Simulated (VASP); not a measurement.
# KCo2As2 (I4/mmm) in VASP: notebook

KCo2As2 is run at these levels: PBEsol; tasks: single point.

All numbers are computed with VASP 6.6.1; they aren't measurements. Logs are shortened: lines on timing, memory, paths and dates and some standing lists are left out, and cuts for length are marked.

**1. The cell of the first run**

The structure is tetragonal, space group I4/mmm (No. 139). The conventional cell has a = 3.657 Å, b = 3.657 Å, c = 12.660 Å, α = 90.00°, β = 90.00°, γ = 90.00°. Within 4.2 Å of K (site symmetry 4/mmm) lie 8 As at 3.17 Å and 8 Co at 3.66 Å and 4 K at 3.66 Å. Within 3.0 Å of Co (site symmetry -4m2) lie 4 As at 2.26 Å and 4 Co at 2.59 Å. As (site symmetry 4mm) has 4 Co at 2.26 Å within 3.0 Å.

**2. Single point, PBEsol (16.93 Å³/atom)**

INCAR

```
  PREC = Accurate
  ENCUT = 520
  EDIFF = 1E-6
  ISMEAR = 0
  SIGMA = 0.1
  LREAL = False
  LASPH = True
  NELM = 60
  ALGO = Fast
  ISIF = 2
  LWAVE = False
  LCHARG = False
  GGA = PS
  NBANDS = 26
```

KPOINTS

```
regular mesh
0
Gamma
  14 14 14
```

POSCAR

```
KCo2As2
1.0
   -1.8286317038      1.8286317038      6.3298367816
    1.8286317038     -1.8286317038      6.3298367816
    1.8286317038      1.8286317038     -6.3298367816
K Co As
1 2 2
Direct
    0.0000000000      0.0000000000      0.0000000000
    0.7500000000      0.2500000000      0.5000000000
    0.2500000000      0.7500000000      0.5000000000
    0.3549568936      0.3549568936      0.0000000000
    0.6450431064      0.6450431064      0.0000000000
```

Potentials or basis: VASP PAW PBE potentials, release 64 (K_sv, Co, As).

Started as:

```bash
$ cat potpaw_PBE.64/K_sv/POTCAR potpaw_PBE.64/Co/POTCAR potpaw_PBE.64/As/POTCAR > POTCAR
$ mpirun -np 1 vasp_std > vasp.out
```

OUTCAR:

```text
PREC = Accurate
   ENCUT = 520
   EDIFF = 1E-6
   ISMEAR = 0
   LREAL = False
   LASPH = True
   NELM = 60
   ISIF = 2
   GGA = PS

 ion  position               nearest neighbor table
   1  0.000  0.000  0.000-   5 3.17   5 3.17   5 3.17   4 3.17   5 3.17   4 3.17   4 3.17   4 3.17

   2  0.750  0.250  0.500-   4 2.26   5 2.26   4 2.26   5 2.26   3 2.59   3 2.59   3 2.59   3 2.59

   3  0.250  0.750  0.500-   4 2.26   5 2.26   4 2.26   5 2.26   2 2.59   2 2.59   2 2.59   2 2.59

   4  0.355  0.355  0.000-   3 2.26   2 2.26   2 2.26   3 2.26   1 3.17   1 3.17   1 3.17   1 3.17

   5  0.645  0.645  0.000-   3 2.26   2 2.26   2 2.26   3 2.26   1 3.17   1 3.17   1 3.17   1 3.17

  LATTYP: Found a body centered tetragonal cell.
 ALAT       =     3.6572634076
 C/A-ratio  =     3.4615153880

  Lattice vectors:

 A1 = (  -1.8286317038,   1.8286317038,   6.3298367816)
 A2 = (   1.8286317038,  -1.8286317038,   6.3298367816)
 A3 = (   1.8286317038,   1.8286317038,  -6.3298367816)

Analysis of symmetry for initial positions (statically):
=====================================================================
 Subroutine PRICEL returns:
 Original cell was already a primitive cell.

 Routine SETGRP: Setting up the symmetry group for a
 body centered tetragonal supercell.

 Subroutine GETGRP returns: Found 16 space group operations
 (whereof 16 operations were pure point group operations)
 out of a pool of 16 trial point group operations.

The static configuration has the point symmetry D_4h.

Analysis of symmetry for dynamics (positions and initial velocities):
=====================================================================
 Subroutine PRICEL returns:
 Original cell was already a primitive cell.

 Routine SETGRP: Setting up the symmetry group for a
 body centered tetragonal supercell.

 Subroutine GETGRP returns: Found 16 space group operations
 (whereof 16 operations were pure point group operations)
 out of a pool of 16 trial point group operations.

The dynamic configuration has the point symmetry D_4h.

 Subroutine INISYM returns: Found 16 space group operations
 (whereof 16 operations are pure point group operations),
 and found     1 'primitive' translations

----------------------------------------------------------------------------------------

                                     Primitive cell

  volume of cell :      84.6652

  direct lattice vectors                    reciprocal lattice vectors
    -1.828631704  1.828631704  6.329836782     0.000000000  0.273428487  0.078990978
     1.828631704 -1.828631704  6.329836782     0.273428487  0.000000000  0.078990978
     1.828631704  1.828631704 -6.329836782     0.273428487  0.273428487  0.000000000

  length of vectors
     6.837735115  6.837735115  6.837735115     0.284609754  0.284609754  0.386686275

  position of ions in fractional coordinates (direct lattice)
     0.000000000  0.000000000  0.000000000
     0.750000000  0.250000000  0.500000000
     0.250000000  0.750000000  0.500000000
     0.354956894  0.354956894  0.000000000
     0.645043106  0.645043106  0.000000000

  ion indices of the primitive-cell ions
   primitive index   ion index
                 1           1
                 2           2
                 3           3
                 4           4
                 5           5

----------------------------------------------------------------------------------------

 KPOINTS: regular mesh

Automatic generation of k-mesh.
 Grid dimensions read from file:
 generate k-points for:   14   14   14

 Generating k-lattice:

  Cartesian coordinates                     Fractional coordinates (reciprocal lattice)
     0.000000000  0.019530606  0.005642213     0.071428571 -0.000000000  0.000000000
     0.019530606  0.000000000  0.005642213    -0.000000000  0.071428571  0.000000000
     0.019530606  0.019530606  0.000000000     0.000000000  0.000000000  0.071428571

  Length of vectors
     0.020329268  0.020329268  0.027620448

  Shift w.r.t. Gamma in fractional coordinates (k-lattice)
     0.000000000  0.000000000  0.000000000

 Subroutine IBZKPT returns following result:
 ===========================================

 Found    244 irreducible k-points:

 Following reciprocal coordinates:
            Coordinates               Weight
  0.000000  0.000000  0.000000      1.000000
  0.071429  0.000000 -0.000000      8.000000
  0.142857  0.000000 -0.000000      8.000000
  0.214286  0.000000  0.000000      8.000000
  0.285714  0.000000  0.000000      8.000000
  0.357143 -0.000000  0.000000      8.000000
[... 16 lines left out ...]
  0.214286  0.142857 -0.000000     16.000000
  0.285714  0.142857 -0.000000     16.000000
 [... further k-points ...]
   k-points           NKPTS =    244   k-points in BZ     NKDIM =    244   number of bands    NBANDS=     26
   number of dos      NEDOS =    301   number of ions     NIONS =      5
   total plane-waves  NPLWV = 157464
   dimension x,y,z NGX =    54 NGY =   54 NGZ =   54
   dimension x,y,z NGXF=   108 NGYF=  108 NGZF=  108
   ions per type =               1   2   2
   NGX,Y,Z   is equivalent  to a cutoff of  13.13, 13.13, 13.13 a.u.
   NGXF,Y,Z  is equivalent  to a cutoff of  26.26, 26.26, 26.26 a.u.
 SYSTEM =  unknown system
   PREC   = accura    normal or accurate (medium, high low for compatibility)
   ISTART =      0    job   : 0-new  1-cont  2-samecut
   ICHARG =      2    charge: 1-file 2-atom 10-const
   ISPIN  =      1    spin polarized calculation?
   LNONCOLLINEAR =      F non collinear calculations
   LSORBIT =      F    spin-orbit coupling
   LASPH  =      T    aspherical Exc in radial PAW
   ENCUT  =  520.0 eV  38.22 Ry    6.18 a.u.  12.71 12.71 12.71*2*pi/ulx,y,z
   NELM   =     60;   NELMIN=  2; NELMDL= -5     # of ELM steps
   EDIFF  = 0.1E-05   stopping-criterion for ELM
   LREAL  =      F    real-space projection
   EDIFFG = 0.1E-04   stopping-criterion for IOM
   NSW    =      0    number of steps for IOM
   IBRION =     -1    ionic relax: 0-MD 1-quasi-New 2-CG
   NFREE  =      0    steps in history (QN), initial steepest desc. (CG)
   ISIF   =      2    stress and relaxation
   ISYM   =      2    0-nonsym 1-usesym 2-fastsym
   POTIM  = 0.5000    time-step for ionic-motion
   TEBEG  =    0.0;   TEEND  =   0.0 temperature during run
   PSTRESS=    0.0 pullay stress
   NELECT =      37.0000    total number of electrons
   NUPDOWN=      -1.0000    fix difference up-down
   EMIN   =  10.00;   EMAX   =-10.00  energy-range for DOS
   EFERMI =   0.00;   METHOD = LEGACY
   ISMEAR =     0;   SIGMA  =   0.10  broadening in eV -4-tet -1-fermi 0-gaus
   EFERMI_NEDOS =   21; number of points for ismear=-14 and -15
   IALGO  =     68    algorithm
   IMIX   =      4    mixing-type and parameters
     AMIX     =   0.40;   BMIX     =  1.00
     AMIX_MAG =   1.60;   BMIX_MAG =  1.00
  volume/ion in A,a.u.               =      16.93       114.27
  Fermi-wavevector in a.u.,A,eV,Ry     =   1.242340  2.347682 20.999344  1.543408
  Thomas-Fermi vector in A             =   2.376699
   LORBIT       =      0    0 simple, 1 ext, 2 COOP (PROOUT), +10 PAW based schemes
   GGA     = PS    functional components
   LHFCALC =     F    Hartree Fock is set to
   AEXX    =    0.0000 exact exchange contribution
   IVDW    =     0    specifies the selected vdW correction
   LEPSILON=     F    determine dielectric tensor
   LRPA    =     F    only Hartree local field effects (RPA)
 non-spin polarized calculation
 RMM-DIIS sequential band-by-band and
 Gauss-broadening in eV      SIGMA  =   0.10
  energy-cutoff  :      520.00
  volume of cell :       84.67
 maximum number of plane-waves:      2302
 NGX is ok and might be reduce to    54
   NGX = 25   NGY = 25   NGZ = 25

 number of electron      36.9999997 magnetization

 Free energy of the ion-electron system (eV)
  ---------------------------------------------------
  ext. energy  EPLUGINS =         0.00000000
  ---------------------------------------------------
  free energy    TOTEN  =       -28.74911458 eV

  energy without entropy =      -28.74097756  energy(sigma->0) =      -28.74504607

 E-fermi :   6.0223     XC(G=0): -10.8741

 val. band max:        5.9940718382   @ k =  -0.4286   0.4286   0.2143
 cond. band min:       6.0223744997   @ k =  -0.3571   0.5000   0.1429
 fundamental gap:      0.0283026615
 Fermi energy:         6.0223285811

 k-point     1 :       0.0000    0.0000    0.0000
  band No.  band energies     occupation
      1     -24.4231      2.00000
      2      -8.2719      2.00000
      3      -7.9121      2.00000
      4      -7.9121      2.00000
      5      -7.0862      2.00000
      6      -5.0236      2.00000
[... 18 lines left out ...]
     25      11.4073      0.00000
     26      11.6535      0.00000

 k-point     2 :       0.0714    0.0000   -0.0000
  band No.  band energies     occupation
      1     -24.4211      2.00000
      2      -8.2633      2.00000
      3      -7.9608      2.00000
      4      -7.9094      2.00000
      5      -7.0121      2.00000
      6      -5.0331      2.00000
[... 18 lines left out ...]
     25      11.3817      0.00000
     26      11.9226      0.00000

 k-point     3 :       0.1429    0.0000   -0.0000
  band No.  band energies     occupation
      1     -24.4157      2.00000
      2      -8.2382      2.00000
      3      -8.0753      2.00000
      4      -7.9020      2.00000
      5      -6.8218      2.00000
      6      -5.0602      2.00000
[... 18 lines left out ...]
     25      11.3719      0.00000
     26      11.9007      0.00000

 k-point     4 :       0.2143    0.0000    0.0000
  band No.  band energies     occupation
      1     -24.4079      2.00000
      2      -8.2290      2.00000
      3      -8.1805      2.00000
      4      -7.8911      2.00000
      5      -6.5624      2.00000
      6      -5.1023      2.00000
[... 18 lines left out ...]
     25      11.8731      0.00000
     26      12.1447      0.00000

 k-point     5 :       0.2857    0.0000    0.0000
  band No.  band energies     occupation
      1     -24.3991      2.00000
      2      -8.3520      2.00000
      3      -8.1382      2.00000
      4      -7.8790      2.00000
      5      -6.2687      2.00000
      6      -5.1582      2.00000
[... 18 lines left out ...]
     25      11.6514      0.00000
     26      12.7518      0.00000

 k-point     6 :       0.3571   -0.0000    0.0000
  band No.  band energies     occupation
      1     -24.3912      2.00000
      2      -8.4605      2.00000
      3      -8.0866      2.00000
      4      -7.8681      2.00000
      5      -5.9743      2.00000
      6      -5.2306      2.00000
[... 427 lines left out ...]
 k-point    21 :      -0.0714    0.0714    0.0000
  band No.  band energies     occupation
      1     -24.4192      2.00000
      2      -8.2492      2.00000
      3      -7.9804      2.00000
      4      -7.9317      2.00000
      5      -6.9554      2.00000
      6      -5.0305      2.00000
[... 18 lines left out ...]
     25      11.6185      0.00000
     26      11.7989      0.00000

 k-point    22 :       0.1429    0.1429   -0.0000
  band No.  band energies     occupation
      1     -24.4085      2.00000
      2      -8.2204      2.00000
      3      -8.0945      2.00000
      4      -7.9864      2.00000
      5      -6.5832      2.00000
      6      -5.0979      2.00000
[... 18 lines left out ...]
     25      11.7134      0.00000
     26      12.5435      0.00000

 k-point    23 :       0.2143    0.1429   -0.0000
  band No.  band energies     occupation
      1     -24.4007      2.00000
      2      -8.2131      2.00000
      3      -8.1554      2.00000
      4      -7.9936      2.00000
      5      -6.3609      2.00000
      6      -5.1139      2.00000
[... 18 lines left out ...]
     25      11.8506      0.00000
     26      12.3462      0.00000

 k-point    24 :       0.2857    0.1429   -0.0000
  band No.  band energies     occupation
      1     -24.3921      2.00000
      2      -8.3142      2.00000
      3      -8.1197      2.00000
      4      -7.9783      2.00000
      5      -6.1099      2.00000
      6      -5.1319      2.00000
[... 18 lines left out ...]
     25      11.7660      0.00000
     26      12.3080      0.00000

 [... further k-points ...]

------------------------ aborting loop because EDIFF is reached ----------------------------------------

  FORCE on cell =-STRESS in cart. coord.  units (eV):
  Direction    XX          YY          ZZ          XY          YZ          ZX
  --------------------------------------------------------------------------------------
  -------------------------------------------------------------------------------------
  Total        3.2715104      3.2715104      3.2358141      0.0000000      0.0000000      0.0000000
  in kB       61.9090159     61.9090159     61.2335090      0.0000000      0.0000000      0.0000000
  external PRESSURE =      61.6838470 kB  Pullay stress =       0.0000000 kB

 VOLUME and BASIS-vectors are now :
 -----------------------------------------------------------------------------
  energy-cutoff  :      520.00
  volume of cell :       84.67
      direct lattice vectors                 reciprocal lattice vectors
    -1.828631704  1.828631704  6.329836782     0.000000000  0.273428487  0.078990978
     1.828631704 -1.828631704  6.329836782     0.273428487  0.000000000  0.078990978
     1.828631704  1.828631704 -6.329836782     0.273428487  0.273428487  0.000000000

 POSITION                                       TOTAL-FORCE (eV/Angst)
 -----------------------------------------------------------------------------------
      0.00000      0.00000      0.00000         0.000000      0.000000      0.000000
      0.00000      1.82863      3.16492         0.000000      0.000000     -0.000000
      1.82863      0.00000      3.16492         0.000000      0.000000     -0.000000
      0.00000      0.00000      4.49364        -0.000000     -0.000000      0.018117
      0.00000      0.00000      8.16604        -0.000000     -0.000000     -0.018117
 -----------------------------------------------------------------------------------
    total drift:                               -0.000000      0.000000      0.000000

  FREE ENERGIE OF THE ION-ELECTRON SYSTEM (eV)
  ---------------------------------------------------
  free  energy   TOTEN  =       -28.7491145802 eV

  energy  without entropy=      -28.7409775565  energy(sigma->0) =      -28.74504607
```

It took 24 min on 1 thread of Intel Xeon 6975P-C (Granite Rapids), shared host; peak memory 0.82 GiB.

Results:

```
Free energy            : -28.7491 eV
Pressure               : 6.2 GPa
Largest force          : 0.018 eV/Å
Band gap on the k mesh : zero (an odd number of electrons rules out a gap without spin polarisation)
```

Forces on the atoms (eV/Å):
```
K    0.000  0.000  0.000
Co   0.000  0.000  0.000
Co   0.000  0.000  0.000
As   0.000  0.000  0.018
As   0.000  0.000 -0.018
```

Levels at points of the mesh, in eV from the Fermi level:
```tsv
k point	band 16	band 17	band 18	band 19	band 20	band 21
(0.00, 0.00, 0.00)	-0.77	-0.38	-0.38	-0.11	2.21	2.78
(0.50, 0.00, 0.00)	-1.75	-1.59	-1.42	0.75	0.82	1.66
(0.50, 0.50, 0.00)	-1.69	-1.29	-1.19	-1.09	-1.09	0.33
(0.50, 0.50, 0.50)	-0.66	-0.42	-0.31	-0.31	-0.11	2.72
```

Caveat: the cell stands under pressure; the PAW data sets were made with another functional, which shifts forces and pressure a little; the run has no spin polarisation.

**3. Single point, PBEsol (17.49 Å³/atom)**

This run uses another cell than the first one, of 17.49 Å³/atom.

Changes to INCAR since step 2:

```diff
@@ -2,3 +2,3 @@
   ENCUT = 520
-  EDIFF = 1E-6
+  EDIFF = 1E-7
   ISMEAR = 0
@@ -7,3 +7,3 @@
   LASPH = True
-  NELM = 60
+  NELM = 80
   ALGO = Fast
```

KPOINTS

```
Automatic mesh
0
Gamma
  14 14 14
```

POSCAR

```
KCo2As2
1.0
   -1.8372789899      1.8372789899      6.4771095956
    1.8372789899     -1.8372789899      6.4771095956
    1.8372789899      1.8372789899     -6.4771095956
K Co As
1 2 2
Direct
    0.0000000000      0.0000000000      0.0000000000
    0.7500000000      0.2500000000      0.5000000000
    0.2500000000      0.7500000000      0.5000000000
    0.3526313398      0.3526313398      0.0000000000
    0.6473686602      0.6473686602      0.0000000000
```

Potentials or basis: VASP PAW PBE potentials, release 64 (K_sv, Co, As).

Started as:

```bash
$ cat potpaw_PBE.64/K_sv/POTCAR potpaw_PBE.64/Co/POTCAR potpaw_PBE.64/As/POTCAR > POTCAR
$ mpirun -np 1 vasp_std > vasp.out
```

Run time: 32 min. Hardware: 1 thread of Intel Xeon 6975P-C (Granite Rapids), shared host; peak memory 0.79 GiB.

Results (log left out):

```
Free energy            : -28.8343 eV
Pressure               : 3.9 GPa
Largest force          : 0.022 eV/Å
Band gap on the k mesh : zero (an odd number of electrons rules out a gap without spin polarisation)
```

Forces on the atoms (eV/Å):
```
K    0.000  0.000  0.000
Co   0.000  0.000  0.000
Co   0.000  0.000  0.000
As   0.000  0.000  0.022
As   0.000  0.000 -0.022
```

Stress tensor (GPa, compression positive):
```
3.91 0.00 0.00
0.00 3.91 0.00
0.00 0.00 3.75
```

Levels at points of the mesh, in eV from the Fermi level:
| k point | band 15 | band 16 | band 17 | band 18 | band 19 | band 20 | band 21 | band 22 |
| --- | --- | --- | --- | --- | --- | --- | --- | --- |
| (0.00, 0.00, 0.00) | -1.46 | -0.79 | -0.37 | -0.37 | -0.13 | 2.04 | 2.76 | 2.76 |
| (0.50, 0.00, 0.00) | -1.78 | -1.74 | -1.57 | -1.43 | 0.73 | 0.77 | 1.71 | 2.15 |
| (0.50, 0.50, 0.00) | -2.40 | -1.79 | -1.28 | -1.18 | -1.09 | -1.09 | 0.30 | 0.33 |
| (0.50, 0.50, 0.50) | -0.79 | -0.60 | -0.50 | -0.31 | -0.31 | -0.13 | 2.68 | 2.68 |

Caveat: the cell stands under pressure; the PAW data sets were made with another functional, which shifts forces and pressure a little; the run has no spin polarisation. Spin polarisation is off, so any magnetic state and its effect on volume and gap are missing.

**4. Single point, PBEsol**

This run uses another cell than the first one, of 18.61 Å³/atom.

Changes to INCAR since step 3:

```diff
@@ -2,3 +2,3 @@
   ENCUT = 520
-  EDIFF = 1E-7
+  EDIFF = 1E-6
   ISMEAR = 0
```

KPOINTS is that of step 3.

POSCAR

```
KCo2As2
1.0
   -1.8577627219      1.8577627219      6.7394292950
    1.8577627219     -1.8577627219      6.7394292950
    1.8577627219      1.8577627219     -6.7394292950
K Co As
1 2 2
Direct
    0.0000000000      0.0000000000      0.0000000000
    0.7500000000      0.2500000000      0.5000000000
    0.2500000000      0.7500000000      0.5000000000
    0.3482500337      0.3482500337      0.0000000000
    0.6517499663      0.6517499663      0.0000000000
```

Started as:

```bash
$ cat potpaw_PBE.64/K_sv/POTCAR potpaw_PBE.64/Co/POTCAR potpaw_PBE.64/As/POTCAR > POTCAR
$ mpirun -np 1 vasp_std > vasp.out
```

Run time: 26 min. Hardware: 1 thread of Intel Xeon 6975P-C (Granite Rapids), shared host; peak memory 0.84 GiB.

It converged, with:

```
Free energy            : -28.8993 eV
Pressure               : 0.3 GPa
Largest force          : 0.021 eV/Å
Band gap on the k mesh : zero (an odd number of electrons rules out a gap without spin polarisation)
```

Forces in eV/Å, atoms in the order of the input:
```
K    0.000  0.000  0.000
Co   0.000  0.000  0.000
Co   0.000  0.000  0.000
As   0.000  0.000  0.021
As   0.000  0.000 -0.021
```

Stress tensor (GPa, compression positive):
```
0.28 0.00 0.00
0.00 0.28 0.00
0.00 0.00 0.18
```

Levels at points of the mesh, in eV from the Fermi level:
```tsv
k point	band 16	band 17	band 18	band 19	band 20	band 21
(0.00, 0.00, 0.00)	-0.83	-0.38	-0.38	-0.19	1.83	2.71
(0.50, 0.00, 0.00)	-1.73	-1.52	-1.41	0.70	0.70	1.74
(0.50, 0.50, 0.00)	-1.91	-1.24	-1.16	-1.10	-1.10	0.23
(0.50, 0.50, 0.50)	-0.58	-0.50	-0.34	-0.34	-0.19	2.61
```

Caveat: the PAW data sets were made with another functional, which shifts forces and pressure a little; the run has no spin polarisation. Spin polarisation is off, so any magnetic state and its effect on volume and gap are missing.

(Continued in part 2 of 2.)

The gap in the log of VASP goes by the Fermi energy; the results here count the filled bands.